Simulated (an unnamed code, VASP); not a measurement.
# TaN in two plane-wave programs

One calculation is typed for both programs; each brings its own data sets. How far apart do they land? The cell is taken from a series of runs on this material, whose earlier steps may have relaxed, scaled, displaced or heated it; both programs get it as it stands.

Calculated with the unnamed code; plane waves, with VASP 6.6.1 beside it; LDA.

**1. Set-up**

It takes space group I4/mmm (No. 139, tetragonal). The conventional cell has a = 2.982 Å, b = 2.982 Å, c = 4.407 Å, α = 90.00°, β = 90.00°, γ = 90.00°. N has 6 Ta at 2.11 to 2.20 Å nearest. Nearest to Ta lie 6 N at 2.11 to 2.20 Å. Farther neighbours and most contacts between anions are not listed.

**2. VASP: zone-centre phonons, LDA, pair 1**

Second derivatives magnify differences that forces hide, and they need a tight electronic threshold.

Lines of VASP's logs that name or quote its potential files are left out.

INCAR

```
SYSTEM = TaN
PREC = Accurate
ENCUT = 600
EDIFF = 1E-08
NELM = 120
ISMEAR = 1
SIGMA = 0.2
LREAL = .FALSE.
ALGO = Normal
GGA = PW92
NBANDS = 14
LASPH = .TRUE.
LORBIT = 11
LWAVE = .FALSE.
LCHARG = .FALSE.
ISIF = 2
IBRION = 8
GGA_COMPAT = .FALSE.
KPAR = 2
```

POSCAR

```
TaN
1.0
    0.0000000000      2.1085938827      2.2035994801
    2.1085938827      0.0000000000      2.2035994801
    2.1085938827      2.1085938827      0.0000000000
N Ta
1 1
Direct
    0.0000000000      0.0000000000      0.0000000000
    0.5000000000      0.5000000000      0.5000000000
```

KPOINTS

```
Automatic mesh
0
Gamma
16 16 16
0 0 0
```

Potentials, in the order of the species: N and Ta_pv (LDA family, release 64).

Command:

```console
mpirun -np 2 vasp_std
```

Numbers of over 12 decimals in the logs are rounded to 6 here.

The program printed:

```text
[banner, memory and clock lines left out]
running    2 mpi-ranks, on    1 nodes
 distrk:  each k-point on    1 cores,    2 groups
 distr:  one band on    1 cores,    1 groups

 POSCAR found type information on POSCAR N Ta
 POSCAR found :  2 types and       2 ions
|                                                                             |
|               ----> ADVICE to this user running VASP <----                  |
|                                                                             |
|     You enforced a specific xc type in the INCAR file but a different       |
|     [... a line on the potential file left out ...]
|     I HOPE YOU KNOW WHAT YOU ARE DOING!                                     |
|                                                                             |

 LDA part: xc-table for (Slater(with rela. corr.)+PW92), standard interpolation
 POSCAR, INCAR and KPOINTS ok, starting setup
 FFT: planning ... GRIDC
 FFT: planning ... GRID_SOFT
 FFT: planning ... GRID
 WAVECAR not read
 entering main loop
       N       E                     dE             d eps       ncg     rms          rms(c)
DAV:   1     0.956121657004E+02    0.95612E+02   -0.98248E+03  9788   0.136E+03
DAV:   2    -0.240361915840E+02   -0.11965E+03   -0.11293E+03 11922   0.334E+02
DAV:   3    -0.270740379770E+02   -0.30378E+01   -0.30049E+01 11250   0.477E+01
DAV:   4    -0.270880637456E+02   -0.14026E-01   -0.14009E-01 11588   0.342E+00
DAV:   5    -0.270881600089E+02   -0.96263E-04   -0.96258E-04 11248   0.257E-01    0.285E+01
DAV:   6    -0.241484203799E+02    0.29397E+01   -0.64358E+00 10738   0.288E+01    0.122E+01
DAV:   7    -0.240619682760E+02    0.86452E-01   -0.39944E-01 12490   0.561E+00    0.806E+00
DAV:   8    -0.240263362940E+02    0.35632E-01   -0.11509E-01 12424   0.293E+00    0.136E+00
DAV:   9    -0.240224516525E+02    0.38846E-02   -0.10681E-02 11056   0.869E-01    0.262E-01
DAV:  10    -0.240223152221E+02    0.13643E-03   -0.55711E-04 12724   0.299E-01    0.877E-02
DAV:  11    -0.240222876871E+02    0.27535E-04   -0.67296E-05 10618   0.885E-02    0.175E-02
DAV:  12    -0.240222871115E+02    0.57560E-06   -0.39366E-06 12016   0.189E-02    0.118E-03
DAV:  13    -0.240222871182E+02   -0.67012E-08   -0.10409E-07 11398   0.292E-03    0.749E-04
DAV:  14    -0.240222871171E+02    0.10398E-08   -0.31788E-09  7748   0.752E-04
   1 F= -.24022287E+02 E0= -.24022475E+02  d E =0.562299E-03
 Linear response reoptimize wavefunctions to high precision
DAV:   1    -0.240222871169E+02    0.20532E-09   -0.33541E-10  7382   0.252E-04
DAV:   2    -0.240222871169E+02   -0.10004E-10   -0.44000E-11  5990   0.662E-05
 Linear response DOF=           4
 Linear response progress:
  Degree of freedom:   1/  4
       N       E                     dE             d eps       ncg     rms          rms(c)
RMM:   1    -0.236005460140E+00   -0.23601E+00    0.15230E-01 37134   0.309E+00
RMM:   2    -0.231336206223E+00    0.46693E-02   -0.45473E-03 29603   0.521E-01    0.178E-01
RMM:   3    -0.232219560344E+00   -0.88335E-03   -0.10531E-03 26625   0.204E-01    0.901E-02
RMM:   4    -0.233712145007E+00   -0.14926E-02   -0.53869E-04 27278   0.141E-01    0.239E-02
RMM:   5    -0.233836986652E+00   -0.12484E-03   -0.20976E-05 31203   0.340E-02    0.382E-03
RMM:   6    -0.233851479940E+00   -0.14493E-04   -0.19628E-06 31177   0.785E-03    0.795E-04
RMM:   7    -0.233840147998E+00    0.11332E-04   -0.16168E-07 30204   0.198E-03    0.339E-04
RMM:   8    -0.233842210720E+00   -0.20627E-05   -0.32893E-08 33098   0.668E-04    0.880E-05
RMM:   9    -0.233841683805E+00    0.52691E-06    0.29810E-10 31698   0.229E-04    0.176E-05
RMM:  10    -0.233841568355E+00    0.11545E-06    0.88306E-10 34684   0.728E-05    0.848E-06
RMM:  11    -0.233841565805E+00    0.25502E-08   -0.58220E-09 32192   0.210E-05    0.412E-06
 first order change of Fermi-energy  -0.13754E-03
 force on displaced ion       1 direction 1 : -14.452   0.000   0.000
 Linear response progress:
  Degree of freedom:   2/  4
       N       E                     dE             d eps       ncg     rms          rms(c)
RMM:   1    -0.229959317475E+00   -0.22996E+00    0.17229E-01 20875   0.296E+00
RMM:   2    -0.227763660590E+00    0.21957E-02   -0.41529E-03 16707   0.490E-01    0.153E-01
RMM:   3    -0.228621442173E+00   -0.85778E-03   -0.89678E-04 14886   0.184E-01    0.757E-02
RMM:   4    -0.229982543705E+00   -0.13611E-02   -0.47576E-04 14981   0.130E-01    0.197E-02
RMM:   5    -0.230057343300E+00   -0.74800E-04   -0.17497E-05 17659   0.301E-02    0.279E-03
RMM:   6    -0.230059860740E+00   -0.25174E-05   -0.13825E-06 17349   0.642E-03    0.651E-04
RMM:   7    -0.230052813615E+00    0.70471E-05   -0.11224E-07 17419   0.163E-03    0.305E-04
RMM:   8    -0.230053745666E+00   -0.93205E-06   -0.32051E-08 18417   0.530E-04    0.109E-04
RMM:   9    -0.230053740647E+00    0.50188E-08    0.20332E-08 18411   0.184E-04    0.170E-05
 first order change of Fermi-energy  -0.42648E-03
 force on displaced ion       1 direction 3 :   0.000   0.000  -6.320
 Linear response progress:
  Degree of freedom:   3/  4
       N       E                     dE             d eps       ncg     rms          rms(c)
RMM:   1    -0.131878752295E+00   -0.13188E+00    0.11334E+01 18222   0.238E+01
RMM:   2    -0.160721693358E+00   -0.28843E-01   -0.26223E-02 27311   0.144E+00    0.122E-01
RMM:   3    -0.160008317286E+00    0.71338E-03   -0.20879E-03 31557   0.303E-01    0.561E-02
RMM:   4    -0.159522983966E+00    0.48533E-03   -0.17685E-04 33732   0.924E-02    0.188E-02
RMM:   5    -0.159350953388E+00    0.17203E-03   -0.20397E-05 34342   0.262E-02    0.560E-03
RMM:   6    -0.159327856978E+00    0.23096E-04   -0.28569E-06 32729   0.919E-03    0.881E-04
RMM:   7    -0.159324990823E+00    0.28662E-05   -0.38614E-07 34086   0.262E-03    0.259E-04
RMM:   8    -0.159327008641E+00   -0.20178E-05   -0.52513E-07 36530   0.900E-04    0.775E-05
RMM:   9    -0.159327657874E+00   -0.64923E-06   -0.29675E-07 33636   0.356E-04    0.437E-05
RMM:  10    -0.159327997631E+00   -0.33976E-06   -0.11979E-07 32923   0.202E-04    0.127E-05
RMM:  11    -0.159328150981E+00   -0.15335E-06   -0.71476E-08 35432   0.977E-05    0.238E-06
RMM:  12    -0.159328129271E+00    0.21710E-07   -0.28088E-08 34282   0.449E-05    0.104E-06
RMM:  13    -0.159328129563E+00   -0.29286E-09   -0.11732E-08 28960   0.239E-05    0.148E-06
 first order change of Fermi-energy   0.22957E-03
 force on displaced ion       2 direction 1 : -14.445   0.000   0.000
 Linear response progress:
  Degree of freedom:   4/  4
       N       E                     dE             d eps       ncg     rms          rms(c)
RMM:   1    -0.133744965752E+00   -0.13374E+00    0.11285E+01 10427   0.233E+01
RMM:   2    -0.162179602257E+00   -0.28435E-01   -0.26490E-02 15317   0.143E+00    0.927E-02
RMM:   3    -0.161723853852E+00    0.45575E-03   -0.18780E-03 17664   0.282E-01    0.437E-02
RMM:   4    -0.161397902457E+00    0.32595E-03   -0.13056E-04 19124   0.704E-02    0.181E-02
RMM:   5    -0.161228184384E+00    0.16972E-03   -0.15783E-05 18937   0.209E-02    0.340E-03
RMM:   6    -0.161233243544E+00   -0.50592E-05   -0.44762E-06 17880   0.784E-03    0.677E-04
RMM:   7    -0.161234242686E+00   -0.99914E-06    0.30177E-06 19308   0.214E-03    0.290E-04
RMM:   8    -0.161235467700E+00   -0.12250E-05    0.11275E-06 19284   0.779E-04    0.661E-05
RMM:   9    -0.161235990982E+00   -0.52328E-06    0.13735E-06 19440   0.314E-04    0.448E-05
RMM:  10    -0.161236408351E+00   -0.41737E-06    0.70746E-07 17755   0.193E-04    0.630E-06
RMM:  11    -0.161236424222E+00   -0.15871E-07    0.49897E-07 20948   0.779E-05    0.261E-06
RMM:  12    -0.161236423280E+00    0.94188E-09    0.42578E-07 19215   0.371E-05    0.874E-07
RMM:  13    -0.161236443780E+00   -0.20500E-07    0.20519E-07 16991   0.210E-05    0.729E-07
RMM:  14    -0.161236432134E+00    0.11646E-07    0.24850E-07 10866   0.125E-05    0.769E-07
RMM:  15    -0.161236419326E+00    0.12808E-07    0.94473E-08 14835   0.927E-06    0.238E-06
RMM:  16    -0.161236445146E+00   -0.25820E-07    0.13631E-07 16046   0.807E-06    0.330E-07
RMM:  17    -0.161236458635E+00   -0.13489E-07    0.34037E-08 11715   0.396E-06    0.109E-07
RMM:  18    -0.161236452316E+00    0.63194E-08    0.72341E-08  7111   0.274E-06    0.117E-07
 first order change of Fermi-energy   0.50187E-03
 force on displaced ion       2 direction 3 :   0.000   0.000  -6.311
 Linear response finished
```

OUTCAR, selected parts (step 2):

```text
ion  position               nearest neighbor table
   1  0.000  0.000  0.000-   2 2.11   2 2.11   2 2.11   2 2.11   2 2.20   2 2.20
   2  0.500  0.500  0.500-   1 2.11   1 2.11   1 2.11   1 2.11   1 2.20   1 2.20

  LATTYP: Found a body centered tetragonal cell.
 ALAT       =     2.9820020665
 C/A-ratio  =     1.4779328994

 Subroutine GETGRP returns: Found 16 space group operations
 (whereof 16 operations were pure point group operations)

The static configuration has the point symmetry D_4h.

 Found    349 irreducible k-points:

   k-points           NKPTS =    349   k-points in BZ     NKDIM =    349   number of bands    NBANDS=     14

   dimension x,y,z NGX =    24 NGY =   24 NGZ =   24
   dimension x,y,z NGXF=    48 NGYF=   48 NGZF=   48

   ENCUT  =  600.0 eV  44.10 Ry    6.64 a.u.   6.09  6.09  5.96*2*pi/ulx,y,z

   NELECT =      16.0000    total number of electrons

 k-points in reciprocal lattice and weights: Automatic mesh
   0.00000000  0.00000000  0.00000000       0.000
   0.06250000  0.00000000  0.00000000       0.002
   0.12500000  0.00000000  0.00000000       0.002
   0.18750000  0.00000000  0.00000000       0.002
   0.25000000  0.00000000  0.00000000       0.002
   0.31250000  0.00000000  0.00000000       0.002
   0.37500000  0.00000000  0.00000000       0.002
   0.43750000 -0.00000000  0.00000000       0.002
   0.50000000  0.00000000  0.00000000       0.001
[...]
-0.31250000  0.18750000  0.50000000       0.001
  -0.25000000  0.25000000  0.50000000       0.000

 average (electrostatic) potential at core
       1 -60.1945       2 -34.0940

  Total        4.2734088      4.2734088      0.2317163      0.0000000      0.0000000      0.0000000
  in kB      349.4109233    349.4109233     18.9460497      0.0000000      0.0000000      0.0000000
  external PRESSURE =     239.2559654 kB  Pullay stress =       0.0000000 kB

  energy-cutoff  :      600.00
  volume of cell :       19.60
      direct lattice vectors                 reciprocal lattice vectors
     0.000000000  2.108593883  2.203599480    -0.237124846  0.237124846  0.226901488
     2.108593883  0.000000000  2.203599480     0.237124846 -0.237124846  0.226901488
     2.108593883  2.108593883  0.000000000     0.237124846  0.237124846 -0.226901488

 POSITION                                       TOTAL-FORCE (eV/Angst)
 -----------------------------------------------------------------------------------
      0.00000      0.00000      0.00000         0.000000     -0.000000     -0.000000
      2.10859      2.10859      2.20360        -0.000000      0.000000      0.000000
 -----------------------------------------------------------------------------------
    total drift:                                0.000000     -0.000000     -0.000000

 Eigenvectors and eigenvalues of the dynamical matrix
 ----------------------------------------------------

   1 f  =   16.485693 THz   103.582665 2PiTHz  549.903531 cm-1    68.179318 meV
             X         Y         Z           dx          dy          dz
      0.000000  0.000000  0.000000     0.000000    0.963437    0.000000
      2.108594  2.108594  2.203599     0.000000   -0.267935    0.000000

   2 f  =   16.485693 THz   103.582665 2PiTHz  549.903531 cm-1    68.179318 meV
             X         Y         Z           dx          dy          dz
      0.000000  0.000000  0.000000    -0.963437    0.000000    0.000000
      2.108594  2.108594  2.203599     0.267935    0.000000    0.000000

   3 f  =   10.901760 THz    68.497778 2PiTHz  363.643569 cm-1    45.086036 meV
             X         Y         Z           dx          dy          dz
      0.000000  0.000000  0.000000     0.000000    0.000000    0.963472
      2.108594  2.108594  2.203599     0.000000    0.000000   -0.267808

   4 f/i=    0.000938 THz     0.005891 2PiTHz    0.031273 cm-1     0.003877 meV
             X         Y         Z           dx          dy          dz
      0.000000  0.000000  0.000000    -0.230645    0.136354    0.000000
      2.108594  2.108594  2.203599    -0.829347    0.490299    0.000000

   5 f/i=    0.000938 THz     0.005891 2PiTHz    0.031273 cm-1     0.003877 meV
             X         Y         Z           dx          dy          dz
      0.000000  0.000000  0.000000     0.136354    0.230645    0.000000
      2.108594  2.108594  2.203599     0.490299    0.829347    0.000000

   6 f/i=    0.002058 THz     0.012934 2PiTHz    0.068663 cm-1     0.008513 meV
             X         Y         Z           dx          dy          dz
      0.000000  0.000000  0.000000     0.000000    0.000000   -0.267808
      2.108594  2.108594  2.203599     0.000000    0.000000   -0.963472

 ELASTIC MODULI CONTR FROM IONIC RELAXATION (kBar)
 Direction    XX          YY          ZZ          XY          YZ          ZX
 --------------------------------------------------------------------------------
 XX           0.0000      0.0000      0.0000      0.0000      0.0000      0.0000
 YY           0.0000      0.0000      0.0000      0.0000      0.0000      0.0000
 ZZ           0.0000      0.0000      0.0000      0.0000      0.0000      0.0000
 XY           0.0000      0.0000      0.0000      0.0000      0.0000      0.0000
 YZ           0.0000      0.0000      0.0000      0.0000      0.0000      0.0000
 ZX           0.0000      0.0000      0.0000      0.0000      0.0000      0.0000
 --------------------------------------------------------------------------------
```

(Continued in part 2 of 2.)

[Lines on the potential files, build, host, timing and source positions are cut from VASP's logs without a mark.]

[Logs are printed without paths, hosts, clocks, repeated set-up lines and the standing remarks that a program may print on its own settings, such as how far it seeks lower states.]

[Hosts, paths, dates, database ids (printed as entryN), source tags and the programs' standing remarks are cut or masked in the printed files.]

[VASP runs that did not converge can be left out without a line of their own.]
